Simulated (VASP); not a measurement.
## BaAlSi: relaxation of cell and atoms with PBEsol

BaAlSi:

```xyz
3
Lattice="4.3185 0.0000 0.0000 -2.1592 3.7399 0.0000 0.0000 0.0000 5.1672" Properties=species:S:1:pos:R:3 pbc="T T T"
Ba    0.0000    0.0000    0.0000
Al    2.1592    1.2466    2.5836
Si    0.0000    2.4933    2.5836
```

| Item | Value |
| --- | --- |
| Program | VASP 6.6.1 |
| Task | relaxation of cell and atoms |
| Functional | PBEsol |
| Potentials or basis | VASP PAW PBE potentials, release 64 (Ba_sv, Al, Si) |
| Cutoff | 600 eV |
| k mesh | 12 × 12 × 8 |
| Occupations | gaussian, width 0.1 eV |
| Spin | no spin polarisation |
| Dipole correction | no |
| Further INCAR settings | ALGO = Fast; EDIFF = 1e-06; IBRION = 2; EDIFFG = -0.005; NSW = 70; ISIF = 3 |

```json
{"Relaxed volume": "27.03 Å³/atom", "Relaxed cell": "a = 4.292 Å, b = 4.292 Å, c = 5.083 Å, α = 90.00°, β = 90.00°, γ = 120.00°", "Space group after relaxing (to 0.1 Å)": "P-6m2 (No. 187)", "Energy gained by relaxing": "3.5 meV/atom", "Ionic steps": "10", "Pressure after relaxing": "0.0 GPa", "Band gap on the k mesh": "zero (an odd number of electrons rules out a gap without spin polarisation)"}
```

Step by step:
| step | energy change (eV) | largest force (eV/Å) | pressure (GPa) | volume (Å³) |
| --- | --- | --- | --- | --- |
| 1 | 0.0000 | 0.0000 | -1.34 | 83.45 |
| 2 | -0.0089 | 0.0000 | 0.42 | 80.68 |
| 3 | -0.0096 | 0.0000 | -0.02 | 81.24 |
| 4 | -0.0096 | 0.0000 | 0.05 | 81.19 |
| 5 | -0.0103 | 0.0000 | 0.04 | 81.11 |
| 6 | -0.0104 | 0.0000 | 0.04 | 81.05 |
| 7 | -0.0104 | 0.0000 | 0.04 | 81.05 |
| 8 | -0.0104 | 0.0000 | 0.04 | 81.04 |
| 9 | -0.0104 | 0.0000 | -0.02 | 81.13 |
| 10 | -0.0104 | 0.0000 | 0.00 | 81.10 |

Final structure:
```cif
data_structure
_symmetry_space_group_name_H-M 'P 1'
_symmetry_Int_Tables_number 1
_cell_length_a 4.2922
_cell_length_b 4.2922
_cell_length_c 5.0829
_cell_angle_alpha 90.000
_cell_angle_beta 90.000
_cell_angle_gamma 120.000
_cell_volume 81.10
loop_
_atom_site_label
_atom_site_type_symbol
_atom_site_fract_x
_atom_site_fract_y
_atom_site_fract_z
_atom_site_occupancy
Ba1 Ba 0.00000 0.00000 0.00000 1
Al1 Al 0.66667 0.33333 0.50000 1
Si1 Si 0.33333 0.66667 0.50000 1
```

Levels at points of the mesh, in eV from the Fermi level:
| k point | band 6 | band 7 | band 8 | band 9 | band 10 | band 11 | band 12 |
| --- | --- | --- | --- | --- | --- | --- | --- |
| (0.00, 0.00, 0.00) | -1.26 | -1.13 | -1.13 | -0.37 | 0.86 | 2.70 | 2.70 |
| (0.50, 0.00, 0.00) | -5.57 | -1.77 | -1.73 | -0.59 | 1.44 | 2.50 | 2.70 |
| (0.00, 0.00, 0.50) | -3.47 | -0.81 | -0.81 | 1.36 | 1.37 | 1.37 | 2.29 |
| (0.50, 0.00, 0.50) | -5.08 | -2.29 | -1.43 | -0.44 | 1.12 | 3.33 | 4.30 |

Run time: 9.9 min on 1 thread of Oxide Virtual Turin-like Processor, on a shared host, peak memory 0.31 GiB.

Caveat: the PAW data sets were made with another functional, which shifts forces and pressure a little; spin-orbit coupling is left out, which moves the levels of the heavy elements.
